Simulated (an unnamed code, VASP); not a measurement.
# AgI in two plane-wave programs

One calculation is typed for both programs; each brings its own data sets and cutoff. How far apart do they land? The cell is taken from a series of VASP runs on this material, whose earlier steps may have relaxed, scaled or displaced it; both programs get it as it stands. Other levels of theory on this material are compared in a session of their own.

Main program and level: unnamed code; plane waves, with VASP 6.6.1 beside it; band structure at LDA, spin-orbit coupling.

## 1. Set-up

Symmetry: Fm-3m, No. 225, cubic system. Conventional cell: a = 6.169 Å, b = 6.169 Å, c = 6.169 Å, α = 90.00°, β = 90.00°, γ = 90.00°. Nearest to Ag lie 6 I at 3.08 Å. I has 6 Ag at 3.08 Å nearest. Farther neighbours and most contacts between anions are not listed.

Coordinates:

```
Ag I
1.0
     0.00000    3.08450    3.08450
     3.08450    0.00000    3.08450
     3.08450    3.08450    0.00000
Ag I
1 1
Direct
  0.00000 0.00000 0.00000
  0.50000 0.50000 0.50000
```

## 2. VASP: band structure, LDA, spin-orbit coupling

Levels along a path test the potential and the projectors away from the mesh points.

Lines of VASP's logs that name or quote its potential files are left out.

File INCAR:

```
SYSTEM = AgI
PREC = Accurate
ENCUT = 400
EDIFF = 1E-06
NELM = 100
ISMEAR = 0
SIGMA = 0.02
LREAL = .FALSE.
ALGO = Normal
GGA = CA
LNONCOLLINEAR = .TRUE.
MAGMOM = 0 0 0 0 0 0
NBANDS = 30
GGA_COMPAT = .FALSE.
LASPH = .TRUE.
LSORBIT = .TRUE.
LMAXMIX = 4
LORBIT = 11
LWAVE = .FALSE.
LCHARG = .FALSE.
KPAR = 4
ISIF = 2
```

File POSCAR:

```
AgI
1.0
    0.0000000000      3.0845000000      3.0845000000
    3.0845000000      0.0000000000      3.0845000000
    3.0845000000      3.0845000000      0.0000000000
Ag I
1 1
Direct
    0.0000000000      0.0000000000      0.0000000000
    0.5000000000      0.5000000000      0.5000000000
```

File KPOINTS:

```
Automatic mesh
0
Gamma
8 8 8
0 0 0
```

File KPOINTS_OPT:

```
Line mode
16
Line-mode
Reciprocal
  0.00000000   0.00000000   0.00000000 GAMMA
  0.50000000   0.00000000   0.50000000 X

  0.50000000   0.00000000   0.50000000 X
  0.50000000   0.25000000   0.75000000 W

  0.50000000   0.25000000   0.75000000 W
  0.37500000   0.37500000   0.75000000 K

  0.37500000   0.37500000   0.75000000 K
  0.00000000   0.00000000   0.00000000 GAMMA

  0.00000000   0.00000000   0.00000000 GAMMA
  0.50000000   0.50000000   0.50000000 L

  0.50000000   0.50000000   0.50000000 L
  0.62500000   0.25000000   0.62500000 U

  0.62500000   0.25000000   0.62500000 U
  0.50000000   0.25000000   0.75000000 W

  0.50000000   0.25000000   0.75000000 W
  0.50000000   0.50000000   0.50000000 L

  0.50000000   0.50000000   0.50000000 L
  0.37500000   0.37500000   0.75000000 K

  0.62500000   0.25000000   0.62500000 U
  0.50000000   0.00000000   0.50000000 X
```

The projector-augmented-wave data sets are Ag and I (LDA family, release 64).

On the command line:

```bash
$ mpirun -np 4 vasp_ncl
```

Numbers of over 12 decimals in the logs are rounded to 6 here.

Output:

```text
[banner, memory and clock lines left out]
running    4 mpi-ranks, on    1 nodes
 distrk:  each k-point on    1 cores,    4 groups
 distr:  one band on    1 cores,    1 groups

 POSCAR found type information on POSCAR AgI
 POSCAR found :  2 types and       2 ions
 LDA part: xc-table for (Slater(with rela. corr.)+CA(PZ))
 , standard interpolation
 POSCAR, INCAR and KPOINTS ok, starting setup
 FFT: planning ... GRIDC
 FFT: planning ... GRID_SOFT
 FFT: planning ... GRID
 WAVECAR not read
 entering main loop
       N       E                     dE             d eps       ncg     rms          rms(c)
DAV:   1     0.859155630371E+02    0.85916E+02   -0.67014E+03  1764   0.841E+02
DAV:   2    -0.213592347544E+01   -0.88051E+02   -0.83613E+02  1976   0.200E+02
DAV:   3    -0.611421535975E+01   -0.39783E+01   -0.39499E+01  2052   0.416E+01
DAV:   4    -0.617703684136E+01   -0.62821E-01   -0.62812E-01  2192   0.533E+00
DAV:   5    -0.617770123852E+01   -0.66440E-03   -0.66439E-03  2054   0.530E-01    0.624E+00
DAV:   6    -0.608109859114E+01    0.96603E-01   -0.25853E-01  1926   0.745E+00    0.426E+00
DAV:   7    -0.607931131729E+01    0.17873E-02   -0.42287E-02  1988   0.126E+00    0.238E+00
DAV:   8    -0.607774902673E+01    0.15623E-02   -0.21006E-03  1976   0.431E-01    0.869E-01
DAV:   9    -0.607752708905E+01    0.22194E-03   -0.22507E-04  2026   0.106E-01    0.983E-02
DAV:  10    -0.607751402326E+01    0.13066E-04   -0.61081E-05  2048   0.946E-02    0.305E-02
DAV:  11    -0.607751507145E+01   -0.10482E-05   -0.34466E-06  1926   0.168E-02    0.162E-02
DAV:  12    -0.607751598031E+01   -0.90886E-06   -0.18514E-06  1954   0.128E-02
   1 F= -.60775160E+01 E0= -.60775160E+01  d E =-.292477E-12  mag=     0.0000     0.0000     0.0000
 Start KPOINTS_OPT (optional k-point list driver)
k-point batch [1-29\160]
       N       E                     dE             ncg
DAV:   1     0.289341609874E+04   -0.75086E+04     1788
DAV:   2     0.340608701249E+03   -0.25528E+04     1950
DAV:   3     0.231990041630E+03   -0.10862E+03     2152
DAV:   4     0.230228185307E+03   -0.17619E+01     2256
DAV:   5     0.230213150915E+03   -0.15034E-01     2134
DAV:   6     0.230212693966E+03   -0.45695E-03     2298
DAV:   7     0.230212678143E+03   -0.15823E-04     1918
DAV:   8     0.230212677456E+03   -0.68698E-06     1550
[...]
k-point batch [146-160\160]
       N       E                     dE             ncg
DAV:   1     0.793155750654E+04   -0.62477E+04      900
DAV:   2     0.665363970634E+04   -0.12779E+04     1008
DAV:   3     0.660319591604E+04   -0.50444E+02     1100
DAV:   4     0.660237502747E+04   -0.82089E+00     1116
DAV:   5     0.660237031415E+04   -0.47133E-02     1128
DAV:   6     0.660237020670E+04   -0.10744E-03     1152
DAV:   7     0.660237020444E+04   -0.22642E-05      986
DAV:   8     0.660237020437E+04   -0.69295E-07      718
```

From OUTCAR (step 2):

```text
ion  position               nearest neighbor table
   1  0.000  0.000  0.000-   2 3.08   2 3.08   2 3.08   2 3.08   2 3.08   2 3.08
   2  0.500  0.500  0.500-   1 3.08   1 3.08   1 3.08   1 3.08   1 3.08   1 3.08

  LATTYP: Found a face centered cubic cell.
 ALAT       =     6.1690000000

 Subroutine GETGRP returns: Found 48 space group operations
 (whereof 48 operations were pure point group operations)

The static configuration has the point symmetry O_h .

 Found     29 irreducible k-points:

   k-points           NKPTS =     29   k-points in BZ     NKDIM =     29   number of bands    NBANDS=     30

   dimension x,y,z NGX =    28 NGY =   28 NGZ =   28
   dimension x,y,z NGXF=    56 NGYF=   56 NGZF=   56

   ENCUT  =  400.0 eV  29.40 Ry    5.42 a.u.   7.11  7.11  7.11*2*pi/ulx,y,z

   NELECT =      18.0000    total number of electrons

 k-points in reciprocal lattice and weights: Automatic mesh
   0.00000000  0.00000000  0.00000000       0.002
   0.12500000  0.00000000  0.00000000       0.016
   0.25000000  0.00000000  0.00000000       0.016
   0.37500000  0.00000000  0.00000000       0.016
   0.50000000  0.00000000  0.00000000       0.008
   0.12500000  0.12500000  0.00000000       0.012
   0.25000000  0.12500000  0.00000000       0.047
   0.37500000  0.12500000  0.00000000       0.047
   0.50000000  0.12500000  0.00000000       0.047
[...]
-0.37500000  0.50000000  0.12500000       0.023
  -0.25000000  0.50000000  0.25000000       0.012

 average (electrostatic) potential at core
       1 -73.6254       2 -91.8963

 E-fermi :   4.6581

 k-point     1 :       0.0000    0.0000    0.0000
  band No.  band energies     occupation
    ...
     14       2.2816      1.00000
     15       3.4038      1.00000
     16       3.4038      1.00000
     17       3.4038      1.00000
     18       3.4038      1.00000
     19       5.0719      0.00000
     20       5.0719      0.00000
     21      12.4047      0.00000
     22      12.4047      0.00000
     23      12.4047      0.00000
    ...

 k-point     2 :       0.1250    0.0000    0.0000
  band No.  band energies     occupation
    ...
     14       2.1730      1.00000
     15       3.1151      1.00000
     16       3.1151      1.00000
     17       3.5965      1.00000
     18       3.5965      1.00000
     19       5.9834      0.00000
     20       5.9834      0.00000
     21      11.2828      0.00000
     22      11.2828      0.00000
     23      11.9596      0.00000
    ...

 k-point     3 :       0.2500    0.0000    0.0000
  band No.  band energies     occupation
    ...
     14       1.8397      1.00000
     15       3.4826      1.00000
     16       3.4826      1.00000
     17       4.0134      1.00000
     18       4.0134      1.00000
     19       7.1767      0.00000
     20       7.1767      0.00000
     21      10.2119      0.00000
     22      10.2119      0.00000
     23      10.7670      0.00000
    ...

  Total       -1.9240619     -1.9240619     -1.9240619      0.0000000      0.0000000      0.0000000
  in kB      -52.5224901    -52.5224901    -52.5224901      0.0000000      0.0000000      0.0000000
  external PRESSURE =     -52.5224901 kB  Pullay stress =       0.0000000 kB

  energy-cutoff  :      400.00
  volume of cell :       58.69
      direct lattice vectors                 reciprocal lattice vectors
     0.000000000  3.084500000  3.084500000    -0.162100827  0.162100827  0.162100827
     3.084500000  0.000000000  3.084500000     0.162100827 -0.162100827  0.162100827
     3.084500000  3.084500000  0.000000000     0.162100827  0.162100827 -0.162100827

 POSITION                                       TOTAL-FORCE (eV/Angst)
 -----------------------------------------------------------------------------------
      0.00000      0.00000      0.00000         0.000000      0.000000      0.000000
      3.08450      3.08450      3.08450         0.000000      0.000000     -0.000000
 -----------------------------------------------------------------------------------
    total drift:                               -0.000000      0.000000      0.000000

  FREE ENERGIE OF THE ION-ELECTRON SYSTEM (eV)
  ---------------------------------------------------
  free  energy   TOTEN  =        -6.0775159803 eV

  energy  without entropy=       -6.0775159803  energy(sigma->0) =       -6.07751598

 Spin-Orbit-Coupling matrix elements
 Ion:    1  E_soc:     -0.0429047
 Ion:    2  E_soc:     -0.2895132

 total charge
# of ion       s       p       d       tot
------------------------------------------
    1        0.261   0.154   9.299   9.714
    2        1.518   2.710   0.025   4.252
--------------------------------------------------
tot          1.779   2.863   9.323  13.966

 magnetization (x)
# of ion       s       p       d       tot
------------------------------------------
    1        0.000   0.000   0.000   0.000
    2        0.000   0.000   0.000   0.000
--------------------------------------------------
tot          0.000   0.000   0.000   0.000

 magnetization (y)
# of ion       s       p       d       tot
------------------------------------------
    1        0.000   0.000  -0.000  -0.000
    2        0.000   0.000   0.000   0.000
--------------------------------------------------
tot          0.000   0.000  -0.000   0.000

 magnetization (z)
# of ion       s       p       d       tot
------------------------------------------
    1       -0.000  -0.000   0.000  -0.000
    2       -0.000  -0.000   0.000  -0.000
--------------------------------------------------
tot         -0.000  -0.000   0.000  -0.000

[... 3 further parts left out ...]
```

The run ends at a pressure of -5.25 GPa.

(Continued in part 2 of 2.)

[Lines on the potential files, build, host, timing and source positions are cut from VASP's logs without a mark.]

[Logs are printed without paths, hosts, clocks, repeated set-up lines and the standing remarks that a program may print on its own settings, such as how far it seeks lower states.]

[Hosts, paths, dates, database ids (printed as entryN), source tags and the programs' standing remarks are cut or masked in the printed files.]
